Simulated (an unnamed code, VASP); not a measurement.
**NiS: VASP beside the unnamed code**

One calculation is typed for both programs; each brings its own data sets. How far apart do they land? The structure shown is the start of the unnamed-code relaxation below; VASP solves that cell, so the two are compared at the walk's first step.

Calculated with the unnamed code; plane waves, with VASP 6.6.1 beside it; PBE.

## (1) Starting point

The cell holds 4 atoms: 2 Ni and 2 S. Cell: a = 3.474 Å, b = 3.474 Å, c = 29.222 Å, α = 90.0°, β = 90.0°, γ = 90.0°. Vacuum lies along c. The height across the vacuum is the one that the program set for its solve, not the one typed.

## (2) the unnamed code: relaxation, PBE

The unnamed code runs on its default PAW (the set named soft_2) files.

The two programs are compared at the cell with which this relaxation starts, whose forces are those of its first step.

Input file input.yaml:

```yaml
crystal:
  lattice:
    - [3.47404724, 0.0, 0.0]
    - [0.0, 3.47404724, 0.0]
    - [0.0, 0.0, 18.86977547]
  atoms:
    - { symbol: Ni, position: [0.5, 0.0, 0.5], spin: 1.0 }
    - { symbol: Ni, position: [0.0, 0.5, 0.5], spin: 1.0 }
    - { symbol: S, position: [0.0, 0.0, 0.57183437] }
    - { symbol: S, position: [0.5, 0.5, 0.42816563] }
  periodic: [true, true, false]
magnetization:
  spin_polarized: true
kpoints:
  mp_grid: { grid: [7, 7, 1] }
scf:
  occupations: { method: fermi_dirac, width: 0.05 }
hamiltonian:
  xc: pbe
output:
  forces: true
  stress: true
relax:
  f_tol: 0.02
  max_steps: 50
  cell: {}
```

The run is started by

```console
$ dft run input.yaml --threads 1 --pin off --max-ram 4096MiB --backend cpu --events-out ev --progress --plain --runs-dir out
```

Numbers of over 12 decimals in the logs are rounded to 6 here.

The log of the run:

```text
Warning: crystal.periodic: the lattice vector that does not repeat stood 0.000° off the slab's normal, 18.870 Å along it as the deck builds it. The run solves the slab on a vector along the normal, 29.222 Å long, with every atom where it was (on the deck's vector they left 16.16 Å outside them, and the widest stretch free of ions among them is 1.36 Å). A fractional position that the run reports is one of the run's ce [...]
crystal.periodic: the lattice vector that does not repeat stood 0.000° off the slab's normal, 18.870 Å along it as the deck builds it. The run solves the slab on a vector along the normal, 29.222 Å long, with every atom where it was (on the deck's vector they left 16.16 Å outside them, and the widest stretch free of ions among them is 1.36 Å). A fractional position that the run reports is one of the run's cell, which [...]
Engine: dft, aarch64-unknown-linux-gnu
Pseudopotentials: kind: paw
Pseudopotential: Ni, paw, valence charge 18, recommended cutoff 420 eV (normal), Ni.paw
Pseudopotential: S, paw, valence charge 6, recommended cutoff 420 eV (normal), S.paw
Functional definition: PBE
  parameter kappa = 0.804
  parameter beta = 0.066725
  exchange = pbe_x(kappa = kappa, mu = beta*pi^2/3)
  correlation = pbe_c(beta = beta)
Crystal: 4 atoms, lattice volume = 352.680 Å³
Basis set: ecut = 420 eV, 6845 PW (Γ), exchange–correlation on 48×48×400 points (8 copies of the dense FFT grid, shifted against one another)
Bands: 30, of which v1, the nominal top of the filled ones, is band 24 counted from 1 (23 counted from 0)
Symmetry: 16 space group operations
Space group: P4/nmm (ITA 129), of the structure as read, at distance tolerance 7.1e-5 Å
Magnetic group: BNS 129.411 (UNI 1071), of the structure as read, at distance tolerance 7.1e-5 Å
k-points: 10 of 49
Non-local potential: Ni, projectors of the file, l = 0: 3, l = 1: 2, l = 2: 3, l = 3: 1
Non-local potential: S, projectors of the file, l = 0: 2, l = 1: 2, l = 2: 2
PAW form: soft (Blöchl's): semilocal exchange-correlation on the pseudo side does not see the compensation charge
PAW one-centre angular grid: Ni, 590 points (default); XC on 64 Gauss nodes
PAW one-centre angular grid: S, 110 points (default); XC on 64 Gauss nodes
Initial density: superposition of atomic densities (neutral atoms: chi_scale 0, normalization atom)
Starting moments: Σ|m| = 2 μB on 2 of 4 sites
Initial wavefunctions: pseudopotential atomic-orbital guess
Functional: x = pbe(κ = 0.804, μ = 0.219515), c = pbe(β = 0.066725)
iter 1 solved again at ethr=2.19e-3 eV; its pass at ethr=3.10e-3 eV (dr2=1.05e0 eV) is discarded
SCF iter   1: F=—  HF=-13481.482385 eV  |F-HF|=—  |Δ(HF+E_count)|=         —  Δρ=1.17e-2 (↑7.84e-3 ↓1.17e-2)  dr2=1.07e0  dr2_m=9.55e-2  M=2.272 μB ∫|m|=2.286 μB  β_m=0.30  ethr=2.19e-3  ⟨swp⟩=1.0  Hψ=5545  notcnv=0
Mixer restart at iter 1: flushing history
[...]
SCF iter   2: F=—  HF=-13484.753405 eV  |F-HF|=—  |Δ(HF+E_count)|=   2.13e-4  Δρ=2.75e-5 (↑2.21e-5 ↓2.75e-5)  dr2=2.54e-6  dr2_m=1.03e-6  M=-0.001 μB ∫|m|=0.001 μB  β_m=0.57  ethr=3.41e-8  ⟨swp⟩=2.3  Hψ=978  notcnv=0
SCF iter   3: F=—  HF=-13484.753407 eV  |F-HF|=—  |Δ(HF+E_count)|=   1.77e-6  Δρ=1.81e-5 (↑1.81e-5 ↓9.40e-6)  dr2=1.52e-6  dr2_m=2.12e-7  M=-0.000 μB ∫|m|=0.000 μB  β_m=0.55  ethr=5.29e-9  ⟨swp⟩=2.9  Hψ=1195  notcnv=0
SCF iter   4: F=—  HF=-13484.753407 eV  |F-HF|=—  |Δ(HF+E_count)|=   3.66e-7  Δρ=4.56e-6 (↑3.69e-6 ↓4.56e-6)  dr2=4.56e-8  dr2_m=5.42e-8  M=-0.000 μB ∫|m|=0.000 μB  β_m=0.69  ethr=3.17e-9  ⟨swp⟩=2.5  Hψ=986  notcnv=0
SCF iter   5: F=—  HF=-13484.753408 eV  |F-HF|=—  |Δ(HF+E_count)|=   8.37e-7  Δρ=2.02e-6 (↑1.57e-6 ↓2.02e-6)  dr2=3.81e-9  dr2_m=1.16e-8  M=-0.000 μB ∫|m|=0.000 μB  β_m=0.85  ethr=9.49e-11  ⟨swp⟩=3.0  Hψ=1259  notcnv=0
SCF iter   6: F=—  HF=-13484.753408 eV  |F-HF|=—  |Δ(HF+E_count)|=   7.11e-8  Δρ=9.37e-7 (↑3.66e-7 ↓9.37e-7)  dr2=4.33e-9  dr2_m=3.91e-10  M=-0.000 μB ∫|m|=0.000 μB  β_m=0.82  ethr=7.94e-12  ⟨swp⟩=3.1  Hψ=1354  notcnv=0
SCF iter   7: F=-13484.753408 eV  HF=-13484.753408 eV  |F-HF|=6.66e-9  |Δ(HF+E_count)|=   1.39e-8  Δρ=1.39e-7 (↑7.25e-8 ↓1.39e-7)  dr2=1.50e-10  dr2_m=1.77e-11  M=-0.000 μB ∫|m|=0.000 μB  ethr=7.94e-12  ⟨swp⟩=3.7  Hψ=2691  notcnv=0
the starting moments were not kept: the SCF closed with an absolute magnetisation of 1.0e-5 μB, where they sum to 2 μB in size (2 sites). That is at most 0.1 of that sum. Measured as dr2_m measures the in/out step, that magnetisation stands 6.1e-11 eV from none, at or under the dr2_threshold of 4.6e-9 eV: it is no larger than a step whose dr2_m would equal this threshold.
SCF 10 converged in 7 iterations: F = -13484.753408 eV  dr2 = 1.50e-10
relax step  10: F+E_penalty+E_count = -13484.75340777 eV  Δ(F+E_penalty+E_count) = -2.151e-5 eV  max|allowed force component| = 5.225e-5 eV/Å  Δτ_max = 0.0026 Å  P = +0.000 N/m  Ω = 418.356 Å³  energy of the carried Pulay correction = -1.229e-4 eV  fix = [c, alpha, beta]  reactions: c +0.000 N/m  (7 SCF iters, dr2 threshold 4.55e-9 eV, accepted)
iter 1 solved again at ethr=1.71e-6 eV; its pass at ethr=3.10e-3 eV (dr2=8.20e-4 eV) is discarded
[...]
eigensolver tolerance schedule: the retry pair's looser diagonalisation over-reported the residual by 1491.11 of it (diagonalisation noise at 4.61 of the residual, at the tolerance the schedule requests for it); recorded, not acted on — ethr = c·dr2/N_el stays at c = 1.0e-1
preconditioner: auto → LDOS  [metal: Δε(μ)=0.122 eV  Ē_g=8.220 eV  σ=0.050 eV  W_gap=0.49  n_scr=14 (ndim 8)  ℏωp=10.3 eV  f_vac=0.811  D(μ)=4.02/eV (n_scr^D=12)]
spin=Collinear: LDOS preconditioning applied to the charge; magnetization (m = ρ↑ − ρ↓) channel mixes plain (no charge-response kernel on spin).
[...]
SCF iter   4: F=—  HF=-13484.753526 eV  |F-HF|=—  |Δ(HF+E_count)|=   1.59e-4  Δρ=3.59e-7 (↑3.59e-7 ↓3.22e-7)  dr2=1.90e-9  dr2_m=2.53e-12  M=-0.000 μB ∫|m|=0.000 μB  β_m=0.67  ethr=3.80e-11  ⟨swp⟩=4.1  Hψ=1478  notcnv=0
SCF iter   5: F=—  HF=-13484.753517 eV  |F-HF|=—  |Δ(HF+E_count)|=   9.46e-6  Δρ=2.84e-7 (↑2.54e-7 ↓2.84e-7)  dr2=6.55e-10  dr2_m=9.89e-13  M=-0.000 μB ∫|m|=0.000 μB  β_m=0.58  ethr=3.96e-12  ⟨swp⟩=4.2  Hψ=1658  notcnv=0
SCF iter   6: F=—  HF=-13484.753517 eV  |F-HF|=—  |Δ(HF+E_count)|=   1.18e-8  Δρ=1.87e-7 (↑1.61e-7 ↓1.87e-7)  dr2=3.06e-10  dr2_m=7.30e-13  M=-0.000 μB ∫|m|=0.000 μB  β_m=0.38  ethr=1.36e-12  ⟨swp⟩=1.7  Hψ=728  notcnv=0
SCF iter   7: F=—  HF=-13484.753517 eV  |F-HF|=—  |Δ(HF+E_count)|=   2.26e-8  Δρ=3.93e-8 (↑2.41e-8 ↓3.93e-8)  dr2=2.06e-11  dr2_m=3.19e-13  M=-0.000 μB ∫|m|=0.000 μB  β_m=0.27  ethr=1.00e-12  ⟨swp⟩=2.4  Hψ=896  notcnv=0
iter 8 met the thresholds in force, and the SCF goes on: an eigenvalue changes by 2.81 meV, over its tolerance of 0.05 meV (output.eigenvalues, Limitations)
SCF iter   8: F=-13484.753517 eV  HF=-13484.753517 eV  |F-HF|=1.09e-7  |Δ(HF+E_count)|=   8.24e-8  Δρ=2.89e-8 (↑2.62e-8 ↓2.89e-8)  dr2=4.82e-12  dr2_m=4.71e-14  M=-0.000 μB ∫|m|=0.000 μB  β_m=0.24  ethr=1.00e-12  ⟨swp⟩=7.3  Hψ=3679  notcnv=0
iter 9 met the thresholds in force, and the SCF goes on: an eigenvalue changes by 0.81 meV, over its tolerance of 0.05 meV (output.eigenvalues, Limitations)
SCF iter   9: F=-13484.753517 eV  HF=-13484.753517 eV  |F-HF|=1.20e-8  |Δ(HF+E_count)|=   9.69e-8  Δρ=1.42e-8 (↑1.14e-8 ↓1.42e-8)  dr2=2.11e-12  dr2_m=1.14e-14  M=-0.000 μB ∫|m|=0.000 μB  β_m=1.00  ethr=1.00e-12  ⟨swp⟩=6.0  Hψ=3202  notcnv=0
Mixer restart at iter 9: flushing history
SCF iter  10: F=-13484.753517 eV  HF=-13484.753517 eV  |F-HF|=1.51e-10  |Δ(HF+E_count)|=   1.20e-8  Δρ=1.31e-8 (↑1.19e-8 ↓1.31e-8)  dr2=3.35e-12  dr2_m=2.39e-15  M=-0.000 μB ∫|m|=0.000 μB  ethr=1.00e-12  ⟨swp⟩=5.5  Hψ=2807  notcnv=0
the starting moments were not kept: the SCF closed with an absolute magnetisation of 1.2e-7 μB, where they sum to 2 μB in size (2 sites). That is at most 0.1 of that sum. Measured as dr2_m measures the in/out step, that magnetisation stands 9.7e-15 eV from none, at or under the dr2_threshold of 2.5e-11 eV: it is no larger than a step whose dr2_m would equal this threshold.
SCF 11 converged in 10 iterations: F = -13484.753517 eV  dr2 = 3.35e-12
relax step  11: F+E_penalty+E_count = -13484.75351704 eV  Δ(F+E_penalty+E_count) = -1.093e-4 eV  max|allowed force component| = 1.148e-4 eV/Å  Δτ_max = 0.0000 Å  P = -0.002 N/m  Ω = 418.356 Å³  fix = [c, alpha, beta]  reactions: c -0.000 N/m  stress off target by 2.44e-3 N/m on what of the cell is left free  SCF on the basis re-selected at this cell (its energy is not comparable with the rows above)  (10 SCF iters)
basis re-selected at this cell: Δ(F+E_penalty+E_count) = -1.093e-4 eV, ΔP = -0.003 N/m vs the last step (what re-selecting the basis moved, of the pressure what is left beyond the Pulay correction that the steps carried, after the strain that the cell walked since its last selection, with what the two solves' SCF thresholds leave and, on support functions, any second-order correction that the steps lacked; it is no m [...]
SCF converged after 10 iterations
an eigenvalue changed by more than its tolerance at an iteration that met the thresholds in force, so the SCF went on 2 times, its first undamped step at iteration 9: the last check found none over its tolerance
Magnetization: -0.0000 μB (24.0000 up, 24.0000 down)
Absolute magnetization: 0.0000 μB (∫|ρ↑−ρ↓|, with the PAW one-centre terms)
Spin contamination: 0.0000 ħ² per cell (⟨S²⟩ above its minimum at these occupations)
Per-site moments (μB) at R_I (Å): [(-3.907866387745486e-8, 0.913451), (-3.907866353109275e-8, 0.913451), (-1.1327377866878738e-8, 0.913451), (-1.1327378135970918e-8, 0.913451)]
Free energy (F): -13484.753517 eV
Harris-Foulkes:  -13484.753517 eV  (|F-HF|=1.51e-10)
Internal energy: -13484.719731 eV  (E = F + TS)
E sigma→0 (E₀):  -13484.736624 eV
Entropy (-TS):   -0.033786 eV (-8.446 meV/atom)
Fermi energy:    -4.917879 eV
--- Per-component energies (eV) ---
  E_band       = -1560.741278
  E_kinetic    = 778.331006
  E_local      = -103199.984546  (includes V_loc(G=0)·N_el)
  E_nonlocal   = 1334.366090
  E_hartree    = 50493.030983
  E_xc         = -362.304931
  E_vxc        = -391.559374  (∫ρ·V_xc dr)
  E_paw        = -4464.305279  (= ΣΔE_a)
  E_vpaw       = -1067.957870  (= ΣTr[D̂ρ^β])
  E_aug_tail   = 0.001109  (compensation charges beyond the density's cutoff)
  E_ewald      = 41936.145837
  E_smearing   = -0.033786  (= −TS)
  E_closure    = 0.000000  (closes the sum)
  Σ components = -13484.753517   (vs F -13484.753517, Δ=0.00e0)
--- Forces (eV/Å), atoms counted from 1 ---
  atom   1  Ni    -0.00000000     0.00000000    -0.00000000
  atom   2  Ni     0.00000000    -0.00000000     0.00000000
  atom   3  S      0.00000000     0.00000000    -0.00011481
  atom   4  S     -0.00000000    -0.00000000     0.00011481
  max |Σ_I F_I| component: 1.26e-29 eV/Å
--- 2D stress c σ (N/m, compression-positive) ---
       -0.002437       0.000000      -0.000000
        0.000000      -0.002437      -0.000000
       -0.000000      -0.000000      -0.000000
  P = ½ c Tr σ = -0.0024 N/m
--- Relaxed structure (9 steps of the walk, 9 accepted, 2 SCFs on fresh bases) ---
  F+E_penalty+E_count = -13484.75351704 eV   max|allowed force component| = 1.148e-4 eV/Å   (the final SCF, on the basis selected at the relaxed cell)
  cell:  # Å, volume = 418.3558 Å³
    - [3.783711, 0, 0]
    - [0, 3.783711, 0]
    - [0, 0, 29.221994]
  atoms:
    - { symbol: Ni, position: [0.5, 0, 0.322869] }
    - { symbol: Ni, position: [0, 0.5, 0.322869] }
    - { symbol: S, position: [0, 0, 0.362254] }
    - { symbol: S, position: [0.5, 0.5, 0.283485] }
```

Wall time 3.2 min (1 thread of Arm Neoverse V1, shared host); peak memory 0.73 GiB.

The column dr2 measures how far the density is from self-consistency, as an energy; F and HF (Harris–Foulkes) agree once it is small.

(Part 1 of 2 ends here.)

[Lines on the potential files, build, host, timing and source positions are cut from VASP's logs without a mark.]

[Logs are printed without paths, hosts, clocks, repeated set-up lines and the standing remarks that a program may print on its own settings, such as how far it seeks lower states.]

[Hosts, paths, dates, database ids (printed as entryN), source tags and the programs' standing remarks are cut or masked in the printed files.]

[VASP runs that did not converge can be left out without a line of their own.]
